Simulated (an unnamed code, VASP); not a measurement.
# Ba2CeSnO6: VASP beside the unnamed code, part 2 of 2

Aim: how closely do two programs agree when they are given the same cell, functional and k mesh? The cell is taken from a series of runs on this material, whose earlier steps may have relaxed, scaled, displaced or heated it; both programs get it as it stands.

VASP 6.6.1 and the unnamed code.

So far: Set-up; the unnamed code: G0W0 gap, PBE0 form with 40 % exact exchange.

In doubt: one-shot GW on d or f shells is unsure (step 2), so the values of those runs are not to be relied on.

## 3. VASP: G0W0 gap, PBE0 form with 40 % exact exchange

Level of this step: G0W0 on PBE0 form with an exact-exchange share of 0.4, no spin polarisation; plane waves and PAW (Ba_sv_GW, Ce_GW, Sn_d_GW, O_GW) (VASP).

The same cell, functional and mesh now go to VASP, with its own data sets.

Lines of VASP's logs that name or quote its potential files are left out.

The run reads the wave functions of an earlier VASP run, which isn't shown here.

INCAR

```
SYSTEM = Ba2CeSnO6
PREC = Accurate
ENCUT = 440
ISMEAR = 0
SIGMA = 0.01
LREAL = .FALSE.
LHFCALC = .TRUE.
AEXX = 0.4
GGA = PE
LASPH = .TRUE.
NBANDS = 718
PRECFOCK = Fast
ALGO = EVGW0
NELMGW = 1
ENCUTGW = 150
NOMEGA = 64
NBANDSGW = 49
LWAVE = .FALSE.
LCHARG = .FALSE.
```

POSCAR

```
Ba2CeSnO6
1.0
    0.0000000000      4.3294890400      4.3294890400
    4.3294890400      0.0000000000      4.3294890400
    4.3294890400      4.3294890400      0.0000000000
Ba Ce Sn O
2 1 1 6
Direct
    0.2500000000      0.2500000000      0.2500000000
    0.7500000000      0.7500000000      0.7500000000
    0.0000000000      0.0000000000      0.0000000000
    0.5000000000      0.5000000000      0.5000000000
    0.7421251800      0.2578748200      0.2578748200
    0.2578748200      0.7421251800      0.7421251800
    0.2578748200      0.7421251800      0.2578748200
    0.7421251800      0.2578748200      0.7421251800
    0.2578748200      0.2578748200      0.7421251800
    0.7421251800      0.7421251800      0.2578748200
```

KPOINTS

```
Automatic mesh
0
Gamma
2 2 2
0 0 0
```

The projector-augmented-wave data sets are Ba_sv_GW, Ce_GW, Sn_d_GW and O_GW (PBE family, release 64).

Run with:

```
> export OMP_NUM_THREADS=3
> mpirun -np 1 vasp_std
```

Numbers of over 12 decimals in the logs are rounded to 6 here.

Output:

```text
[banner, memory and clock lines left out]
running    1 mpi-ranks, on    1 nodes
 distrk:  each k-point on    1 cores,    1 groups
 distr:  one band on    1 cores,    1 groups
 Offloading initialized ...    1 GPUs detected
 POSCAR found type information on POSCAR BaCeSnO
 POSCAR found :  4 types and      10 ions
|                                                                             |
|           W    W    AA    RRRRR   N    N  II  N    N   GGGG   !!!           |
|           W    W   A  A   R    R  NN   N  II  NN   N  G    G  !!!           |
|           W    W  A    A  R    R  N N  N  II  N N  N  G       !!!           |
|           W WW W  AAAAAA  RRRRR   N  N N  II  N  N N  G  GGG   !            |
|           WW  WW  A    A  R   R   N   NN  II  N   NN  G    G                |
|           W    W  A    A  R    R  N    N  II  N    N   GGGG   !!!           |
|                                                                             |
|     The default for ENCUTGWSOFT is different in this version of VASP.       |
|     please manually set ENCUTGWSOFT =150 in the INCAR file.                 |
|                                                                             |

 LDA part: xc-table for (Slater+PW92), standard interpolation
 found WAVECAR, reading the header
 POSCAR, INCAR and KPOINTS ok, starting setup
 FFT: planning ... GRIDC
 FFT: planning ... GRID_SOFT
 FFT: planning ... GRID
 reading WAVECAR
 the WAVECAR file was read successfully
 initial charge from wavefunction

 The Fermi energy was updated, please check that it is located mid-gap
 values below the HOMO (VB) or above the LUMO (CB) will cause erroneous energies
 E-fermi :   5.1929

 calculate exact exchange contribution
 the WAVEDER file was read successfully
energies w=
    0.000    0.000    0.947    0.000    1.891    0.000    2.831    0.000
    3.765    0.000    4.692    0.000    5.609    0.000    6.516    0.000
    7.412    0.000    8.295    0.000    9.167    0.000   10.027    0.000
   10.875    0.000   11.712    0.000   12.538    0.000   13.355    0.000
   14.163    0.000   14.963    0.000   15.758    0.000   16.548    0.000
   17.334    0.000   18.119    0.000   18.904    0.000   19.690    0.000
   20.480    0.000   21.276    0.000   22.080    0.000   22.893    0.000
   23.719    0.000   24.560    0.000   25.418    0.000   26.297    0.000
   27.201    0.000   28.131    0.000   29.094    0.000   30.093    0.000
   31.134    0.000   32.221    0.000   33.362    0.000   34.565    0.000
   35.836    0.000   37.188    0.000   38.631    0.000   40.178    0.000
   41.847    0.000   43.655    0.000   45.627    0.000   47.790    0.000
   50.177    0.000   52.833    0.000   55.810    0.000   59.174    0.000
   63.013    0.000   67.439    0.000   72.604    0.000   78.713    0.000
   86.055    0.000   95.043    0.000  106.299    0.000  120.797    0.000
  140.151    0.000  167.259    0.000  207.872    0.000  275.280    0.000
 responsefunction array rank=     700
 LDA part: xc-table for (Slater+PW92), standard interpolation

 allocating  64 responsefunctions rank=   700
 shmem allocating  64 responsefunctions rank=   700
 response function shared by NCSHMEM nodes    1
 Doing            64  frequencies on each core in blocks of            64
NQ=   1    0.0000    0.0000    0.0000,
|.........|.........|.........|.........|.........|.........|.........|.........
 performed        655000 updates of chi_q(r,r)
 total number of BLAS operations       2180.65 Gflops
NQ=   2    0.5000    0.0000    0.0000,
|.........|.........|.........|.........|.........|.........|.........|.........
 performed       1662000 updates of chi_q(r,r)
 total number of BLAS operations       6128.18 Gflops
NQ=   3    0.5000    0.5000    0.0000,
|.........|.........|.........|.........|.........|.........|.........|.........
 performed       2598000 updates of chi_q(r,r)
 total number of BLAS operations       9716.45 Gflops
 resolving degeneracies of screened two electron integrals

 calculate QP shifts <psi_nk| G(iteration)W_0 |psi_nk>: iteration 1
 entering main loop
```

Parts of OUTCAR (step 3):

```text
ion  position               nearest neighbor table
   1  0.250  0.250  0.250-
   2  0.750  0.750  0.750-
   3  0.000  0.000  0.000-   5 2.23   6 2.23   7 2.23   8 2.23   9 2.23  10 2.23
   4  0.500  0.500  0.500-   5 2.10   6 2.10   7 2.10   8 2.10   9 2.10  10 2.10
   5  0.742  0.258  0.258-   4 2.10   3 2.23
   6  0.258  0.742  0.742-   4 2.10   3 2.23
   7  0.258  0.742  0.258-   4 2.10   3 2.23
   8  0.742  0.258  0.742-   4 2.10   3 2.23
   9  0.258  0.258  0.742-   4 2.10   3 2.23
  10  0.742  0.742  0.258-   4 2.10   3 2.23

  LATTYP: Found a face centered cubic cell.
 ALAT       =     8.6589780800

 Subroutine GETGRP returns: Found 48 space group operations
 (whereof 48 operations were pure point group operations)

The static configuration has the point symmetry O_h .

 Found      3 irreducible k-points:

   k-points           NKPTS =      3   k-points in BZ     NKDIM =      8   number of bands    NBANDS=    718

   dimension x,y,z NGX =    42 NGY =   42 NGZ =   42
   dimension x,y,z NGXF=    84 NGYF=   84 NGZF=   84

   ENCUT  =  440.0 eV  32.34 Ry    5.69 a.u.  10.47 10.47 10.47*2*pi/ulx,y,z

   NELECT =      82.0000    total number of electrons

  energy-cutoff  :      440.00
  volume of cell :      162.31
      direct lattice vectors                 reciprocal lattice vectors
     0.000000000  4.329489040  4.329489040    -0.115487069  0.115487069  0.115487069
     4.329489040  0.000000000  4.329489040     0.115487069 -0.115487069  0.115487069
     4.329489040  4.329489040  0.000000000     0.115487069  0.115487069 -0.115487069

 k-points in reciprocal lattice and weights: Automatic mesh
   0.00000000  0.00000000  0.00000000       0.125
   0.50000000  0.00000000  0.00000000       0.500
   0.50000000  0.50000000  0.00000000       0.375

 E-fermi :   5.1929

 QP shifts <psi_nk| G(iteration)W_0 |psi_nk>: iteration 1
 for sc-GW calculations column KS-energies equals QP-energies in previous step
 and V_xc(KS)=  KS-energies - (<T + V_ion + V_H > + <T+V_H+V_ion>^1  + <V_x>^1)
 k-point   1 :       0.0000    0.0000    0.0000
  band No.  KS-energies  QP-energies   sigma(KS)   V_xc(KS)     V^pw_x(r,r')   Z            occupation Imag(sigma)
    ...
     38       1.1078       2.0549     -20.0389     -21.2189     -23.6897       0.8027       2.0000       0.0992
     39       1.8573       2.7936     -20.6742     -21.8395     -24.6406       0.8034       2.0000       0.1011
     40       1.8573       2.7936     -20.6742     -21.8395     -24.6406       0.8034       2.0000       0.1011
     41       1.8573       2.7936     -20.6742     -21.8395     -24.6406       0.8034       2.0000       0.1011
     42       8.6454       9.2434     -11.0061     -11.8566      -2.2894       0.7031       0.0000      -0.2487
     43       8.8436       9.5024     -11.3874     -12.3184      -2.8501       0.7077       0.0000      -0.2470
     44       8.8436       9.5024     -11.3874     -12.3184      -2.8501       0.7077       0.0000      -0.2470
     45       8.8436       9.5024     -11.3874     -12.3184      -2.8501       0.7077       0.0000      -0.2470
    ...

 k-point   2 :       0.5000    0.0000    0.0000
  band No.  KS-energies  QP-energies   sigma(KS)   V_xc(KS)     V^pw_x(r,r')   Z            occupation Imag(sigma)
    ...
     38       1.2492       2.1540     -19.9277     -21.0564     -23.7643       0.8017       2.0000       0.1024
     39       1.2666       2.1628     -20.1416     -21.2588     -24.1359       0.8022       2.0000       0.1048
     40       1.7282       2.7009     -20.5582     -21.7545     -23.8851       0.8131       2.0000       0.0871
     41       1.7282       2.7009     -20.5582     -21.7545     -23.8851       0.8131       2.0000       0.0871
     42       8.5285       9.2575     -11.6047     -12.6035      -3.9203       0.7298       0.0000      -0.2073
     43       8.6364       9.2389     -10.9897     -11.8335      -2.3244       0.7140       0.0000      -0.2468
     44       8.7987       9.4564     -11.2693     -12.1943      -2.7606       0.7112       0.0000      -0.2439
     45       8.7987       9.4564     -11.2693     -12.1943      -2.7606       0.7112       0.0000      -0.2439
    ...

 k-point   3 :       0.5000    0.5000    0.0000
  band No.  KS-energies  QP-energies   sigma(KS)   V_xc(KS)     V^pw_x(r,r')   Z            occupation Imag(sigma)
    ...
     38       1.0345       1.9083     -19.7318     -20.8122     -23.3349       0.8087       2.0000       0.0969
     39       1.2181       2.1209     -20.0143     -21.1329     -23.6756       0.8071       2.0000       0.0971
     40       1.2181       2.1209     -20.0143     -21.1329     -23.6756       0.8071       2.0000       0.0971
     41       1.8195       2.7445     -20.5810     -21.7332     -24.5218       0.8027       2.0000       0.1006
     42       8.6379       9.2346     -10.9916     -11.8359      -2.3241       0.7067       0.0000      -0.2468
     43       8.7678       9.4424     -11.2891     -12.2278      -2.8628       0.7187       0.0000      -0.2402
     44       8.7678       9.4424     -11.2891     -12.2278      -2.8628       0.7187       0.0000      -0.2402
     45       8.7881       9.4909     -11.4445     -12.4185      -3.4279       0.7215       0.0000      -0.2266
    ...
```

This run has no spin polarisation, so a moment on Ce, if there is one, isn't seen.

## 4. Comparison

Known differences besides the potentials themselves: exact exchange at q = 0 is treated differently, which shows on coarse meshes; VASP keeps PBE cores, the unnamed code makes them for the functional; fixed occupations in the unnamed code, narrow Gaussian smearing in VASP; the cutoff is 420 eV in the unnamed code and 440 eV in VASP; the unnamed code integrates over frequency by contour deformation, VASP on a grid of NOMEGA points; the unnamed code's G0W0 levels solve the quasiparticle equation, VASP's are linearised. Total energies have different zeros and are not compared.

Both answers:

```
                   quantity  unnamed  VASP  difference
  G0W0 gap on the mesh (eV)    6.45  6.44       +0.01
Kohn-Sham gap under it (eV)    6.70  6.67       +0.02
```

## 5. Summary of results

```yaml
difference_in_g0w0_gap_on_the_mesh_g0w0_gap_pbe0_form_with_40_exact_exchange: 0.014 eV
```

The difference in G0W0 gap on the mesh is 0.014 eV (G0W0 gap, PBE0 form with 40 % exact exchange). How closely two codes agree says nothing of how well the functional describes the real material.

[Lines on the potential files, build, host, timing and source positions are cut from VASP's logs without a mark.]

[Logs are printed without paths, hosts, clocks, repeated set-up lines and the standing remarks that a program may print on its own settings, such as how far it seeks lower states.]

[Hosts, paths, dates, database ids (printed as entryN), source tags and the programs' standing remarks are cut or masked in the printed files.]

[VASP runs that did not converge can be left out without a line of their own.]
